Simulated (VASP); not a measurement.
# LuSb (Fm-3m) in VASP: further runs

Runs on LuSb. Level: r2SCAN. Tasks: single point.

All numbers are computed with VASP 6.6.1; they aren't measurements. Logs are shortened: lines on timing, memory, paths and dates and some standing lists are left out, and cuts for length are marked.

## Step 1: The cell of the first run

Symmetry: Fm-3m, No. 225, cubic system. Conventional cell: a = 6.079 Å, b = 6.079 Å, c = 6.079 Å, α = 90.00°, β = 90.00°, γ = 90.00°. Lu (site symmetry m-3m) has 6 Sb at 3.04 Å within 4.0 Å. Sb (site symmetry m-3m) has 6 Lu at 3.04 Å within 4.0 Å.

## Step 2: Single point, r2SCAN

The input, POSCAR:

```
LuSb
1.0
    0.0000000000      3.0393310000      3.0393310000
    3.0393310000      0.0000000000      3.0393310000
    3.0393310000      3.0393310000      0.0000000000
Lu Sb
1 1
Direct
    0.0000000000      0.0000000000      0.0000000000
    0.5000000000      0.5000000000      0.5000000000
```

The input, INCAR.step1:

```
SYSTEM = LuSb
PREC = Accurate
ENCUT = 520
ISMEAR = 0
SIGMA = 0.02
LREAL = .FALSE.
LASPH = .TRUE.
NELM = 100
NBANDS = 22
GGA = PE
ALGO = Normal
EDIFF = 1E-4
LWAVE = .TRUE.
LCHARG = .FALSE.
```

The input, INCAR.step2:

```
SYSTEM = LuSb
PREC = Accurate
ENCUT = 520
EDIFF = 1E-7
ISMEAR = 0
SIGMA = 0.02
LREAL = .FALSE.
LASPH = .TRUE.
NELM = 100
ALGO = Normal
ISIF = 2
LWAVE = .FALSE.
LCHARG = .TRUE.
METAGGA = R2SCAN
LMIXTAU = .TRUE.
LELF = .TRUE.
LVHAR = .TRUE.
NBANDS = 22
ISTART = 1
```

The input, KPOINTS:

```
Automatic mesh
0
G
  10 10 10
  0 0 0
```

Potentials or basis: VASP PAW PBE potentials, release 64 (Lu, Sb).

On the command line:

```console
$ cat potpaw_PBE.64/Lu/POTCAR potpaw_PBE.64/Sb/POTCAR > POTCAR
$ cp INCAR.step1 INCAR
$ mpirun -np 1 vasp_std > vasp.out
$ cp INCAR.step2 INCAR
$ mpirun -np 1 vasp_std > vasp.out
```

OUTCAR:

```text
SYSTEM = LuSb
   PREC = Accurate
   ENCUT = 520
   EDIFF = 1E-7
   ISMEAR = 0
   LREAL = .FALSE.
   LASPH = .TRUE.
   NELM = 100
   ISIF = 2
   METAGGA = R2SCAN
   ISTART = 1

 ion  position               nearest neighbor table
   1  0.000  0.000  0.000-   2 3.04   2 3.04   2 3.04   2 3.04   2 3.04   2 3.04
   2  0.500  0.500  0.500-   1 3.04   1 3.04   1 3.04   1 3.04   1 3.04   1 3.04

  LATTYP: Found a face centered cubic cell.
 ALAT       =     6.0786620000

  Lattice vectors:

 A1 = (   0.0000000000,   3.0393310000,   3.0393310000)
 A2 = (   3.0393310000,   0.0000000000,   3.0393310000)
 A3 = (   3.0393310000,   3.0393310000,   0.0000000000)

Analysis of symmetry for initial positions (statically):
=====================================================================
 Subroutine PRICEL returns:
 Original cell was already a primitive cell.

 Routine SETGRP: Setting up the symmetry group for a
 face centered cubic supercell.

 Subroutine GETGRP returns: Found 48 space group operations
 (whereof 48 operations were pure point group operations)
 out of a pool of 48 trial point group operations.

The static configuration has the point symmetry O_h .

Analysis of symmetry for dynamics (positions and initial velocities):
=====================================================================
 Subroutine PRICEL returns:
 Original cell was already a primitive cell.

 Routine SETGRP: Setting up the symmetry group for a
 face centered cubic supercell.

 Subroutine GETGRP returns: Found 48 space group operations
 (whereof 48 operations were pure point group operations)
 out of a pool of 48 trial point group operations.

The dynamic configuration has the point symmetry O_h .

 Subroutine INISYM returns: Found 48 space group operations
 (whereof 48 operations are pure point group operations),
 and found     1 'primitive' translations

----------------------------------------------------------------------------------------

                                     Primitive cell

  volume of cell :      56.1518

  direct lattice vectors                    reciprocal lattice vectors
     0.000000000  3.039331000  3.039331000    -0.164509887  0.164509887  0.164509887
     3.039331000  0.000000000  3.039331000     0.164509887 -0.164509887  0.164509887
     3.039331000  3.039331000  0.000000000     0.164509887  0.164509887 -0.164509887

  length of vectors
     4.298263121  4.298263121  4.298263121     0.284939483  0.284939483  0.284939483

  position of ions in fractional coordinates (direct lattice)
     0.000000000  0.000000000  0.000000000
     0.500000000  0.500000000  0.500000000

  ion indices of the primitive-cell ions
   primitive index   ion index
                 1           1
                 2           2

----------------------------------------------------------------------------------------

 KPOINTS: Automatic mesh

Automatic generation of k-mesh.
 Grid dimensions read from file:
 generate k-points for:   10   10   10

 Generating k-lattice:

  Cartesian coordinates                     Fractional coordinates (reciprocal lattice)
    -0.016450989  0.016450989  0.016450989     0.100000000  0.000000000  0.000000000
     0.016450989 -0.016450989  0.016450989     0.000000000  0.100000000  0.000000000
     0.016450989  0.016450989 -0.016450989     0.000000000  0.000000000  0.100000000

  Length of vectors
     0.028493948  0.028493948  0.028493948

  Shift w.r.t. Gamma in fractional coordinates (k-lattice)
     0.000000000  0.000000000  0.000000000

 Subroutine IBZKPT returns following result:
 ===========================================

 Found     47 irreducible k-points:

 Following reciprocal coordinates:
            Coordinates               Weight
  0.000000  0.000000  0.000000      1.000000
  0.100000  0.000000  0.000000      8.000000
  0.200000  0.000000  0.000000      8.000000
  0.300000  0.000000  0.000000      8.000000
  0.400000  0.000000  0.000000      8.000000
  0.500000  0.000000  0.000000      4.000000
[... 16 lines left out ...]
  0.300000  0.300000  0.000000      6.000000
  0.400000  0.300000  0.000000     24.000000
 [... further k-points ...]
   k-points           NKPTS =     47   k-points in BZ     NKDIM =     47   number of bands    NBANDS=     22
   number of dos      NEDOS =    301   number of ions     NIONS =      2
   total plane-waves  NPLWV =  32768
   dimension x,y,z NGX =    32 NGY =   32 NGZ =   32
   dimension x,y,z NGXF=    64 NGYF=   64 NGZF=   64
   ions per type =               1   1
   NGX,Y,Z   is equivalent  to a cutoff of  12.38, 12.38, 12.38 a.u.
   NGXF,Y,Z  is equivalent  to a cutoff of  24.75, 24.75, 24.75 a.u.
 SYSTEM =  LuSb
   PREC   = accura    normal or accurate (medium, high low for compatibility)
   ISTART =      1    job   : 0-new  1-cont  2-samecut
   ICHARG =      0    charge: 1-file 2-atom 10-const
   ISPIN  =      1    spin polarized calculation?
   LNONCOLLINEAR =      F non collinear calculations
   LSORBIT =      F    spin-orbit coupling
   LASPH  =      T    aspherical Exc in radial PAW
   ENCUT  =  520.0 eV  38.22 Ry    6.18 a.u.   7.99  7.99  7.99*2*pi/ulx,y,z
   NELM   =    100;   NELMIN=  2; NELMDL=  0     # of ELM steps
   EDIFF  = 0.1E-06   stopping-criterion for ELM
   LREAL  =      F    real-space projection
   EDIFFG = 0.1E-05   stopping-criterion for IOM
   NSW    =      0    number of steps for IOM
   IBRION =     -1    ionic relax: 0-MD 1-quasi-New 2-CG
   NFREE  =      0    steps in history (QN), initial steepest desc. (CG)
   ISIF   =      2    stress and relaxation
   ISYM   =      2    0-nonsym 1-usesym 2-fastsym
   POTIM  = 0.5000    time-step for ionic-motion
   TEBEG  =    0.0;   TEEND  =   0.0 temperature during run
   PSTRESS=    0.0 pullay stress
   NELECT =      30.0000    total number of electrons
   NUPDOWN=      -1.0000    fix difference up-down
   EMIN   =  10.00;   EMAX   =-10.00  energy-range for DOS
   EFERMI =   0.00;   METHOD = LEGACY
   ISMEAR =     0;   SIGMA  =   0.02  broadening in eV -4-tet -1-fermi 0-gaus
   EFERMI_NEDOS =   21; number of points for ismear=-14 and -15
   IALGO  =     38    algorithm
   IMIX   =      4    mixing-type and parameters
     AMIX     =   0.40;   BMIX     =  1.00
     AMIX_MAG =   1.60;   BMIX_MAG =  1.00
  volume/ion in A,a.u.               =      28.08       189.47
  Fermi-wavevector in a.u.,A,eV,Ry     =   1.328395  2.510303 24.009295  1.764633
  Thomas-Fermi vector in A             =   2.457636
   LORBIT       =      0    0 simple, 1 ext, 2 COOP (PROOUT), +10 PAW based schemes
   METAGGA = R2SCAN    functional components
   LHFCALC =     F    Hartree Fock is set to
   AEXX    =    0.0000 exact exchange contribution
   IVDW    =     0    specifies the selected vdW correction
   LEPSILON=     F    determine dielectric tensor
   LRPA    =     F    only Hartree local field effects (RPA)
 non-spin polarized calculation
 Gauss-broadening in eV      SIGMA  =   0.02
  energy-cutoff  :      520.00
  volume of cell :       56.15
 maximum number of plane-waves:      1524
   NGX = 15   NGY = 15   NGZ = 15

 number of electron      30.0000010 magnetization

 Free energy of the ion-electron system (eV)
  ---------------------------------------------------
  ext. energy  EPLUGINS =         0.00000000
  ---------------------------------------------------
  free energy    TOTEN  =       -66.18923485 eV

  energy without entropy =      -66.18909690  energy(sigma->0) =      -66.18916588

 E-fermi :   5.0067     XC(G=0): -10.9246

 val. band max:        5.0065962328   @ k =   0.1000   0.1000   0.0000
 cond. band min:       5.0692326570   @ k =   0.3000   0.3000   0.0000
 fundamental gap:      0.0626364242
 Fermi energy:         5.0066640611

 k-point     1 :       0.0000    0.0000    0.0000
  band No.  band energies     occupation
      1     -53.5080      2.00000
      2     -23.4940      2.00000
      3     -23.4939      2.00000
      4     -23.4939      2.00000
      5      -5.9383      2.00000
      6      -0.7180      2.00000
[... 14 lines left out ...]
     21       9.3287      0.00000
     22      12.2963      0.00000

 k-point     2 :       0.1000    0.0000    0.0000
  band No.  band energies     occupation
      1     -53.5079      2.00000
      2     -23.4998      2.00000
      3     -23.4943      2.00000
      4     -23.4941      2.00000
      5      -5.8173      2.00000
      6      -0.7186      2.00000
[... 14 lines left out ...]
     21      10.0737      0.00000
     22      12.6404      0.00000

 k-point     3 :       0.2000    0.0000    0.0000
  band No.  band energies     occupation
      1     -53.5076      2.00000
      2     -23.5153      2.00000
      3     -23.4949      2.00000
      4     -23.4948      2.00000
      5      -5.4704      2.00000
      6      -0.7195      2.00000
[... 14 lines left out ...]
     21      11.4053      0.00000
     22      13.0885      0.00000

 k-point     4 :       0.3000    0.0000    0.0000
  band No.  band energies     occupation
      1     -53.5072      2.00000
      2     -23.5343      2.00000
      3     -23.4957      2.00000
      4     -23.4956      2.00000
      5      -4.9544      2.00000
      6      -0.7161      2.00000
[... 14 lines left out ...]
     21      10.9706      0.00000
     22      13.5875      0.00000

 k-point     5 :       0.4000    0.0000    0.0000
  band No.  band energies     occupation
      1     -53.5069      2.00000
      2     -23.5495      2.00000
      3     -23.4963      2.00000
      4     -23.4962      2.00000
      5      -4.4109      2.00000
      6      -0.6970      2.00000
[... 417 lines left out ...]
 k-point    22 :      -0.2000    0.2000    0.0000
  band No.  band energies     occupation
      1     -53.5070      2.00000
      2     -23.5297      2.00000
      3     -23.5094      2.00000
      4     -23.4942      2.00000
      5      -4.8366      2.00000
      6      -0.7057      2.00000
[... 14 lines left out ...]
     21      11.8816      0.00000
     22      13.2981      0.00000

 k-point    23 :       0.3000    0.3000    0.0000
  band No.  band energies     occupation
      1     -53.5068      2.00000
      2     -23.5267      2.00000
      3     -23.5078      2.00000
      4     -23.5077      2.00000
      5      -4.8478      2.00000
      6      -0.7063      2.00000
[... 14 lines left out ...]
     21      10.8803      0.00000
     22      14.7080      0.00000

 k-point    24 :       0.4000    0.3000    0.0000
  band No.  band energies     occupation
      1     -53.5066      2.00000
      2     -23.5352      2.00000
      3     -23.5111      2.00000
      4     -23.5097      2.00000
      5      -4.5761      2.00000
      6      -0.7054      2.00000
[... 14 lines left out ...]
     21      10.4945      0.00000
     22      14.3110      0.00000

 [... further k-points ...]

------------------------ aborting loop because EDIFF is reached ----------------------------------------

  FORCE on cell =-STRESS in cart. coord.  units (eV):
  Direction    XX          YY          ZZ          XY          YZ          ZX
  --------------------------------------------------------------------------------------
  -------------------------------------------------------------------------------------
  Total        0.1302012      0.1302012      0.1302012      0.0000000      0.0000000      0.0000000
  in kB        3.7150229      3.7150229      3.7150229      0.0000000      0.0000000      0.0000000
  external PRESSURE =       3.7150229 kB  Pullay stress =       0.0000000 kB

 VOLUME and BASIS-vectors are now :
 -----------------------------------------------------------------------------
  energy-cutoff  :      520.00
  volume of cell :       56.15
      direct lattice vectors                 reciprocal lattice vectors
     0.000000000  3.039331000  3.039331000    -0.164509887  0.164509887  0.164509887
     3.039331000  0.000000000  3.039331000     0.164509887 -0.164509887  0.164509887
     3.039331000  3.039331000  0.000000000     0.164509887  0.164509887 -0.164509887

 POSITION                                       TOTAL-FORCE (eV/Angst)
 -----------------------------------------------------------------------------------
      0.00000      0.00000      0.00000        -0.000000      0.000000     -0.000000
      3.03933      3.03933      3.03933         0.000000     -0.000000      0.000000
 -----------------------------------------------------------------------------------
    total drift:                                0.000000     -0.000000     -0.000000

  FREE ENERGIE OF THE ION-ELECTRON SYSTEM (eV)
  ---------------------------------------------------
  free  energy   TOTEN  =       -66.1892348540 eV

  energy  without entropy=      -66.1890969040  energy(sigma->0) =      -66.18916588
```

It took 5.6 min on 1 thread of Intel Xeon 8259CL, shared host; peak memory 0.24 GiB.

What came out:

```
Free energy            : -66.1892 eV
Pressure               : 0.4 GPa
Band gap on the k mesh : zero (bands 15 and 16 overlap by 1.04 eV)
```

Levels at points of the mesh, in eV from the Fermi level:
| k point | band 12 | band 13 | band 14 | band 15 | band 16 | band 17 | band 18 | band 19 |
| --- | --- | --- | --- | --- | --- | --- | --- | --- |
| (0.00, 0.00, 0.00) | -5.68 | 0.64 | 0.64 | 0.64 | 1.32 | 1.32 | 1.32 | 1.94 |
| (0.50, 0.00, 0.00) | -5.66 | -5.15 | -2.09 | -2.09 | 3.43 | 3.46 | 3.46 | 3.67 |
| (0.50, 0.50, 0.00) | -5.69 | -3.65 | -1.17 | -1.17 | -0.40 | 1.97 | 2.91 | 4.27 |

Caveat: the PAW data sets were made with another functional, which shifts forces and pressure a little; spin-orbit coupling is left out, which moves the levels of the heavy elements.

## Step 3: Single point, r2SCAN

This run uses another cell than the first one, of 28.78 Å³/atom.

The input, POSCAR:

```
LuSb
1.0
    0.0000000000      3.0644505772      3.0644505772
    3.0644505772      0.0000000000      3.0644505772
    3.0644505772      3.0644505772      0.0000000000
Lu Sb
1 1
Direct
    0.0000000000      0.0000000000      0.0000000000
    0.5000000000      0.5000000000      0.5000000000
```

The input, INCAR.step1:

```
PREC     = Accurate       # precision mode
ENCUT    = 520            # plane-wave cutoff, eV
ISMEAR   = 0              # smearing method
SIGMA    = 0.02           # smearing width, eV
LREAL    = False          # projectors in reciprocal space
LASPH    = True           # aspherical terms in the spheres
NELM     = 100            # most SCF steps
NBANDS   = 22             # bands
GGA      = PE             # functional
ALGO     = Normal         # electronic algorithm
EDIFF    = 1E-4           # SCF threshold, eV
LWAVE    = True           # write WAVECAR
LCHARG   = False          # write CHGCAR
```

The input, INCAR.step2:

```
PREC     = Accurate       # precision mode
ENCUT    = 520            # plane-wave cutoff, eV
EDIFF    = 1E-6           # SCF threshold, eV
ISMEAR   = 0              # smearing method
SIGMA    = 0.02           # smearing width, eV
LREAL    = False          # projectors in reciprocal space
LASPH    = True           # aspherical terms in the spheres
NELM     = 100            # most SCF steps
ALGO     = Normal         # electronic algorithm
ISIF     = 2              # what is computed and relaxed
LWAVE    = False          # write WAVECAR
LCHARG   = True           # write CHGCAR
METAGGA  = R2SCAN         # meta-GGA
LMIXTAU  = True         
LELF     = True           # ELF
LVHAR    = True         
NBANDS   = 22             # bands
ISTART   = 1
```

The input, KPOINTS:

```
Automatic mesh
0
Gamma
  10 10 10
```

Potentials or basis: VASP PAW PBE potentials, release 64 (Lu, Sb).

On the command line:

```console
$ cat potpaw_PBE.64/Lu/POTCAR potpaw_PBE.64/Sb/POTCAR > POTCAR
$ cp INCAR.step1 INCAR
$ mpirun -np 1 vasp_std > vasp.out
$ cp INCAR.step2 INCAR
$ mpirun -np 1 vasp_std > vasp.out
```

It took 4.1 min on 1 thread of Intel Xeon 8259CL, shared host; peak memory 0.24 GiB.

Results (log left out):

* Free energy: -66.1866 eV
* Pressure: -1.2 GPa
* Band gap on the k mesh: zero (bands 15 and 16 overlap by 0.93 eV)

Levels at points of the mesh, in eV from the Fermi level:
```tsv
k point	band 11	band 12	band 13	band 14	band 15	band 16	band 17	band 18	band 19	band 20
(0.00, 0.00, 0.00)	-5.73	-5.73	0.61	0.61	0.61	1.35	1.35	1.35	1.94	1.94
(0.50, 0.00, 0.00)	-5.73	-5.72	-5.04	-2.03	-2.03	3.38	3.42	3.42	3.63	6.04
(0.50, 0.50, 0.00)	-5.74	-5.74	-3.58	-1.16	-1.16	-0.32	1.88	2.87	4.20	4.20
```

Caveat: the PAW data sets were made with another functional, which shifts forces and pressure a little; spin-orbit coupling is left out, which moves the levels of the heavy elements.

## Step 4: Single point, r2SCAN

This run uses another cell than the first one, of 29.48 Å³/atom.

The input, POSCAR:

```
LuSb
1.0
    0.0000000000      3.0891649556      3.0891649556
    3.0891649556      0.0000000000      3.0891649556
    3.0891649556      3.0891649556      0.0000000000
Lu Sb
1 1
Direct
    0.0000000000      0.0000000000      0.0000000000
    0.5000000000      0.5000000000      0.5000000000
```

The input, INCAR.step1:

```
SYSTEM = LuSb
PREC     = Accurate       ! precision mode
ENCUT    = 520            ! plane-wave cutoff, eV
ISMEAR   = 0              ! smearing method
SIGMA    = 0.02           ! smearing width, eV
LREAL    = .False.        ! projectors in reciprocal space
LASPH    = .True.         ! aspherical terms in the spheres
NELM     = 60             ! most SCF steps
NBANDS   = 22             ! bands
GGA      = PE             ! functional
ALGO     = Normal         ! electronic algorithm
EDIFF    = 1E-4           ! SCF threshold, eV
LWAVE    = .True.         ! write WAVECAR
LCHARG   = .False.        ! write CHGCAR
```

The input, INCAR.step2:

```
SYSTEM = LuSb
PREC     = Accurate       ! precision mode
ENCUT    = 520            ! plane-wave cutoff, eV
EDIFF    = 1E-6           ! SCF threshold, eV
ISMEAR   = 0              ! smearing method
SIGMA    = 0.02           ! smearing width, eV
LREAL    = .False.        ! projectors in reciprocal space
LASPH    = .True.         ! aspherical terms in the spheres
NELM     = 60             ! most SCF steps
ALGO     = Normal         ! electronic algorithm
ISIF     = 2              ! what is computed and relaxed
LWAVE    = .False.        ! write WAVECAR
LCHARG   = .True.         ! write CHGCAR
METAGGA  = R2SCAN         ! meta-GGA
LMIXTAU  = .True.       
LELF     = .True.         ! ELF
LVHAR    = .True.       
NBANDS   = 22             ! bands
ISTART   = 1
```

The input, KPOINTS:

```
regular mesh
0
Gamma
  10 10 10
  0 0 0
```

On the command line:

```console
$ cat potpaw_PBE.64/Lu/POTCAR potpaw_PBE.64/Sb/POTCAR > POTCAR
$ cp INCAR.step1 INCAR
$ mpirun -np 1 vasp_std > vasp.out
$ cp INCAR.step2 INCAR
$ mpirun -np 1 vasp_std > vasp.out
```

Wall time 4.1 min (1 thread of Intel Xeon 8259CL, shared host); peak memory 0.24 GiB.

It converged, with:

```yaml
Free_energy: -66.1704 eV
Pressure: -2.7 GPa
Band_gap_on_the_k_mesh: zero (bands 15 and 16 overlap by 0.82 eV)
```

Levels at points of the mesh, in eV from the Fermi level:
```tsv
k point	band 13	band 14	band 15	band 16	band 17	band 18
(0.00, 0.00, 0.00)	0.57	0.57	0.57	1.37	1.37	1.37
(0.50, 0.00, 0.00)	-4.93	-1.97	-1.97	3.33	3.38	3.38
(0.50, 0.50, 0.00)	-3.51	-1.15	-1.15	-0.25	1.79	2.83
```

Caveat: the PAW data sets were made with another functional, which shifts forces and pressure a little; spin-orbit coupling is left out, which moves the levels of the heavy elements.

## Step 5: Summary

| cell | gap on the mesh (eV) | pressure (GPa) |
| --- | --- | --- |
| a = 4.298 Å, angles 60.0°, 2 atoms | none | 0.4 |
| a = 4.334 Å, angles 60.0°, 2 atoms | none | -1.2 |
| a = 4.369 Å, angles 60.0°, 2 atoms | none | -2.7 |

Alike in all rows: task single point; level r2SCAN; potentials or basis VASP PAW PBE potentials, release 64 (Lu, Sb); no spin polarisation; k mesh 10 × 10 × 10; cutoff (eV) 520; smearing gaussian 0.02 eV.

Caveats: the PAW data sets were made with another functional, which shifts forces and pressure a little; spin-orbit coupling is left out, which moves the levels of the heavy elements.

Total energies depend on the potentials used, so only differences within one code and one set of settings carry meaning.
